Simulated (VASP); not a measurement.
# TmCd (Pm-3m) in VASP: a series of runs

One crystal, TmCd, is run at these levels: PBEsol; tasks: single point.

Program: VASP 6.6.1. These are calculated values, not measurements. Logs are shortened: lines on timing, memory, paths and dates and some standing lists are left out, and cuts for length are marked.

## 1. The crystal as given

It takes space group Pm-3m (No. 221, cubic). The conventional cell has a = 3.645 Å, b = 3.645 Å, c = 3.645 Å, α = 90.00°, β = 90.00°, γ = 90.00°. Tm (site symmetry m-3m) is surrounded by 8 Cd at 3.16 Å. Cd (site symmetry m-3m) is surrounded by 8 Tm at 3.16 Å.

## 2. Single point, PBEsol, collinear spin, ferromagnetic start

File INCAR:

```
SYSTEM = TmCd
ADDGRID  = .False.      
ALGO     = Normal         ! electronic algorithm
EDIFF    = 1E-6           ! SCF threshold, eV
ENCUT    = 400            ! plane-wave cutoff, eV
GGA      = PS             ! functional
ISIF     = 2              ! what is computed and relaxed
ISMEAR   = -1             ! smearing method
ISPIN    = 2              ! spin polarisation
LASPH    = .True.         ! aspherical terms in the spheres
LCHARG   = .False.        ! write CHGCAR
LMAXMIX  = 6              ! l up to which the mixer works
LORBIT   = 11             ! projections on sites
LREAL    = .False.        ! projectors in reciprocal space
LWAVE    = .False.        ! write WAVECAR
MAGMOM   = 2 0            ! initial moments
NELM     = 100            ! most SCF steps
PREC     = Accurate       ! precision mode
SIGMA    = 0.2            ! smearing width, eV
```

File KPOINTS:

```
k-points
0
Gamma
  5 5 5
  0 0 0
```

File POSCAR:

```
TmCd
1.0
    3.6450000000      0.0000000000      0.0000000000
    0.0000000000      3.6450000000      0.0000000000
    0.0000000000      0.0000000000      3.6450000000
Tm Cd
1 1
Direct
    0.5373250000      0.4986990000      0.4883390000
   -0.0083900000      0.0003510000     -0.0128780000
```

Potentials or basis: VASP PAW PBE potentials, release 64 (Tm, Cd).

Launch:

```
$ cat potpaw_PBE.64/Tm/POTCAR potpaw_PBE.64/Cd/POTCAR > POTCAR
$ mpirun -np 1 vasp_std > vasp.out
```

OUTCAR:

```text
SYSTEM = TmCd
   EDIFF = 1E-6
   ENCUT = 400
   GGA = PS
   ISIF = 2
   ISMEAR = -1
   ISPIN = 2
   LASPH = .True.
   LORBIT = 11
   LREAL = .False.
   NELM = 100
   PREC = Accurate

 Found     63 irreducible k-points:

 Following reciprocal coordinates:
            Coordinates               Weight
  0.000000  0.000000  0.000000      1.000000
  0.200000  0.000000  0.000000      2.000000
  0.000000  0.200000  0.000000      2.000000
  0.000000  0.000000  0.200000      2.000000
  0.400000  0.000000  0.000000      2.000000
  0.000000  0.400000  0.000000      2.000000
   k-points           NKPTS =     63   k-points in BZ     NKDIM =     63   number of bands    NBANDS=     22
   number of dos      NEDOS =    301   number of ions     NIONS =      2
   total plane-waves  NPLWV =  13824
   dimension x,y,z NGX =    24 NGY =   24 NGZ =   24
   dimension x,y,z NGXF=    48 NGYF=   48 NGZF=   48
   ions per type =               1   1
   NGX,Y,Z   is equivalent  to a cutoff of  10.95, 10.95, 10.95 a.u.
   NGXF,Y,Z  is equivalent  to a cutoff of  21.89, 21.89, 21.89 a.u.
 SYSTEM =  TmCd
   PREC   = accura    normal or accurate (medium, high low for compatibility)
   ISTART =      0    job   : 0-new  1-cont  2-samecut
   ICHARG =      2    charge: 1-file 2-atom 10-const
   ISPIN  =      2    spin polarized calculation?
   LNONCOLLINEAR =      F non collinear calculations
   LSORBIT =      F    spin-orbit coupling
   LASPH  =      T    aspherical Exc in radial PAW
   ENCUT  =  400.0 eV  29.40 Ry    5.42 a.u.   5.94  5.94  5.94*2*pi/ulx,y,z
   NELM   =    100;   NELMIN=  2; NELMDL= -5     # of ELM steps
   EDIFF  = 0.1E-05   stopping-criterion for ELM
   LREAL  =      F    real-space projection
   EDIFFG = 0.1E-04   stopping-criterion for IOM
   NSW    =      0    number of steps for IOM
   IBRION =     -1    ionic relax: 0-MD 1-quasi-New 2-CG
   NFREE  =      0    steps in history (QN), initial steepest desc. (CG)
   ISIF   =      2    stress and relaxation
   ISYM   =      2    0-nonsym 1-usesym 2-fastsym
   POTIM  = 0.5000    time-step for ionic-motion
   TEBEG  =    0.0;   TEEND  =   0.0 temperature during run
   PSTRESS=    0.0 pullay stress
   NELECT =      35.0000    total number of electrons
   NUPDOWN=      -1.0000    fix difference up-down
   EMIN   =  10.00;   EMAX   =-10.00  energy-range for DOS
   EFERMI =   0.00;   METHOD = LEGACY
   ISMEAR =    -1;   SIGMA  =   0.20  broadening in eV -4-tet -1-fermi 0-gaus
   EFERMI_NEDOS =   21; number of points for ismear=-14 and -15
   IALGO  =     38    algorithm
   IMIX   =      4    mixing-type and parameters
     AMIX     =   0.40;   BMIX     =  1.00
     AMIX_MAG =   1.60;   BMIX_MAG =  1.00
  volume/ion in A,a.u.               =      24.21       163.40
  Fermi-wavevector in a.u.,A,eV,Ry     =   1.469152  2.776294 29.366907  2.158407
  Thomas-Fermi vector in A             =   2.584564
   LORBIT       =     11    0 simple, 1 ext, 2 COOP (PROOUT), +10 PAW based schemes
   GGA     = PS    functional components
   LHFCALC =     F    Hartree Fock is set to
   AEXX    =    0.0000 exact exchange contribution
   IVDW    =     0    specifies the selected vdW correction
   LEPSILON=     F    determine dielectric tensor
   LRPA    =     F    only Hartree local field effects (RPA)
 spin polarized calculation
  energy-cutoff  :      400.00
  volume of cell :       48.43
 maximum number of plane-waves:       904
   NGX = 11   NGY = 11   NGZ = 11

 number of electron      35.0000002 magnetization       1.2869367

 Free energy of the ion-electron system (eV)
  ---------------------------------------------------
  ext. energy  EPLUGINS =         0.00000000
  ---------------------------------------------------
  free energy    TOTEN  =        -6.77144545 eV

  energy without entropy =       -5.99296192  energy(sigma->0) =       -6.38220368

 E-fermi :   2.6928     XC(G=0): -11.0768

 val. band max:        2.6256691987   @ k =   0.4000   0.4000   0.2000
 cond. band min:       2.7557743893   @ k =   0.2000   0.0000   0.0000
 fundamental gap:      0.1301051906
 Fermi energy:         2.6928072704

 spin component 1

 k-point     1 :       0.0000    0.0000    0.0000
  band No.  band energies     occupation
      1     -47.8219      1.00000
      2     -20.9710      1.00000
      3     -20.9709      1.00000
      4     -20.9690      1.00000
      5      -6.3003      1.00000
      6      -6.2845      1.00000
[... 14 lines left out ...]
     21       7.5816      0.00000
     22       7.7957      0.00000
[... 102 lines left out ...]
  band No.  band energies     occupation
      1     -47.8141      1.00000
      2     -21.2035      1.00000
      3     -20.9537      1.00000
      4     -20.9511      1.00000
      5      -6.2280      1.00000
      6      -6.0217      1.00000
[... 14 lines left out ...]
     21       4.9639      0.00001
     22       8.1781      0.00000

 [... further k-points ...]

 spin component 2

 k-point     1 :       0.0000    0.0000    0.0000
  band No.  band energies     occupation
      1     -47.2764      1.00000
      2     -20.5886      1.00000
      3     -20.5886      1.00000
      4     -20.5864      1.00000
      5      -6.3018      1.00000
      6      -6.2858      1.00000
[... 14 lines left out ...]
     21       7.6435      0.00000
     22       7.8488      0.00000
[... 102 lines left out ...]
  band No.  band energies     occupation
      1     -47.2681      1.00000
      2     -20.8322      1.00000
      3     -20.5706      1.00000
      4     -20.5677      1.00000
      5      -6.2295      1.00000
      6      -6.0218      1.00000
[... 14 lines left out ...]
     21       5.0355      0.00001
     22       8.2675      0.00000

 [... further k-points ...]
[... 5 lines left out ...]
  --------------------------------------------------------------------------------------
  -------------------------------------------------------------------------------------
  Total        0.6584982      0.7963625      0.7994691     -0.0111692      0.0003822      0.0082131
  in kB       21.7857543     26.3468549     26.4496348     -0.3695208      0.0126462      0.2717220
  external PRESSURE =      24.8607480 kB  Pullay stress =       0.0000000 kB

 VOLUME and BASIS-vectors are now :
 -----------------------------------------------------------------------------
  energy-cutoff  :      400.00
  volume of cell :       48.43
      direct lattice vectors                 reciprocal lattice vectors
     3.645000000  0.000000000  0.000000000     0.274348422  0.000000000  0.000000000
     0.000000000  3.645000000  0.000000000     0.000000000  0.274348422  0.000000000
     0.000000000  0.000000000  3.645000000     0.000000000  0.000000000  0.274348422

 POSITION                                       TOTAL-FORCE (eV/Angst)
 -----------------------------------------------------------------------------------
      1.95855      1.81776      1.78000        -0.600950      0.023489     -0.017351
      3.61442      0.00128      3.59806         0.600950     -0.023489      0.017351
 -----------------------------------------------------------------------------------
    total drift:                                0.002412      0.000664     -0.001081

  FREE ENERGIE OF THE ION-ELECTRON SYSTEM (eV)
  ---------------------------------------------------
  free  energy   TOTEN  =        -6.7714454457 eV

  energy  without entropy=       -5.9929619193  energy(sigma->0) =       -6.38220368

 total charge

# of ion       s       p       d       f       tot
--------------------------------------------------
    1        2.163   5.980   0.395  12.507  21.045
    2        0.625   0.372   9.420   0.000  10.417
--------------------------------------------------
tot          2.788   6.353   9.815  12.507  31.462

 magnetization (x)

# of ion       s       p       d       f       tot
--------------------------------------------------
    1        0.002  -0.012   0.006   1.281   1.277
    2       -0.003  -0.000  -0.001   0.000  -0.004
--------------------------------------------------
tot         -0.001  -0.012   0.005   1.281   1.273
```

Wall time 36 s (1 thread of Intel Xeon 6975P-C (Granite Rapids), shared host); peak memory 0.22 GiB.

These settings aren't checked as converged: the numbers below hold their error.

What came out:

```yaml
Free_energy: -6.7714 eV
Pressure: 2.5 GPa
Largest_force: 0.602 eV/Å
Band_gap_on_the_k_mesh: none (metal or under the smearing width)
Net_moment: 1.29 μB per cell
Site_moments: Tm +1.28; Cd -0.00 μB
Valence_electrons_inside_the_program's_atomic_spheres: Tm 21.05; Cd 10.42
```

Caveat: the cutoff is under 1.25 times the usual one of these potentials, so pressure, stress and relaxed cells hold a basis-set (Pulay) error; the magnetic or orbital state may not be the lowest; the PAW data sets were made with another functional, which shifts forces and pressure a little; spin-orbit coupling is left out, which moves the levels of the heavy elements; without U or exact exchange the f levels are misplaced, which can shift volumes.

## 3. Single point, PBEsol, collinear spin, ferromagnetic start

INCAR, as its differences from that of step 2:

```diff
@@ -4,3 +4,3 @@
 EDIFF    = 1E-6           ! SCF threshold, eV
-ENCUT    = 400            ! plane-wave cutoff, eV
+ENCUT    = 450            ! plane-wave cutoff, eV
 GGA      = PS             ! functional
```

KPOINTS is that of step 2.

File POSCAR:

```
TmCd
1.0
    3.6450000000      0.0000000000      0.0000000000
    0.0000000000      3.6450000000      0.0000000000
    0.0000000000      0.0000000000      3.6450000000
Tm Cd
1 1
Direct
    0.5000000000      0.5000000000      0.5000000000
    0.0000000000      0.0000000000      0.0000000000
```

Potentials or basis: VASP PAW PBE potentials, release 64 (Tm, Cd).

Launch:

```
$ cat potpaw_PBE.64/Tm/POTCAR potpaw_PBE.64/Cd/POTCAR > POTCAR
$ mpirun -np 1 vasp_std > vasp.out
```

It took 16 s on 1 thread of Intel Xeon 6975P-C (Granite Rapids), shared host; peak memory 0.19 GiB.

These settings aren't checked as converged: the numbers below hold their error.

Results:

```yaml
Free_energy: -6.8312 eV
Pressure: 2.5 GPa
Band_gap_on_the_k_mesh: none (metal or under the smearing width)
Net_moment: 1.29 μB per cell
Site_moments: Tm +1.28; Cd -0.00 μB
Valence_electrons_inside_the_program's_atomic_spheres: Tm 21.04; Cd 10.41
```

Caveat: the magnetic or orbital state may not be the lowest; the PAW data sets were made with another functional, which shifts forces and pressure a little; spin-orbit coupling is left out, which moves the levels of the heavy elements; without U or exact exchange the f levels are misplaced, which can shift volumes.

## 4. Single point, PBEsol, collinear spin, ferromagnetic start

INCAR is that of step 3.

KPOINTS is that of step 3.

File POSCAR:

```
TmCd
1.0
    3.6450000000      0.0000000000      0.0000000000
    0.0000000000      3.6450000000      0.0000000000
    0.0000000000      0.0000000000      3.6450000000
Tm Cd
1 1
Direct
    0.5373250000      0.4986990000      0.4883390000
   -0.0083900000      0.0003510000     -0.0128780000
```

Launch:

```
$ cat potpaw_PBE.64/Tm/POTCAR potpaw_PBE.64/Cd/POTCAR > POTCAR
$ mpirun -np 1 vasp_std > vasp.out
```

Wall time 68 s (1 thread of Intel Xeon 6975P-C (Granite Rapids), shared host); peak memory 0.25 GiB.

The run converged, but some of its settings lie outside the range that counts as converged, so its numbers aren't taken as properties of the crystal.

What came out:

```
Free energy                                           : -6.7808 eV
Pressure                                              : 2.5 GPa
Largest force                                         : 0.604 eV/Å
Band gap on the k mesh                                : none (metal or under the smearing width)
Net moment                                            : 1.29 μB per cell
Site moments                                          : Tm +1.28; Cd -0.00 μB
Valence electrons inside the program's atomic spheres : Tm 21.05; Cd 10.42
```

Caveat: the magnetic or orbital state may not be the lowest; the PAW data sets were made with another functional, which shifts forces and pressure a little; spin-orbit coupling is left out, which moves the levels of the heavy elements; without U or exact exchange the f levels are misplaced, which can shift volumes.

(Part 1 of 2 ends here.)
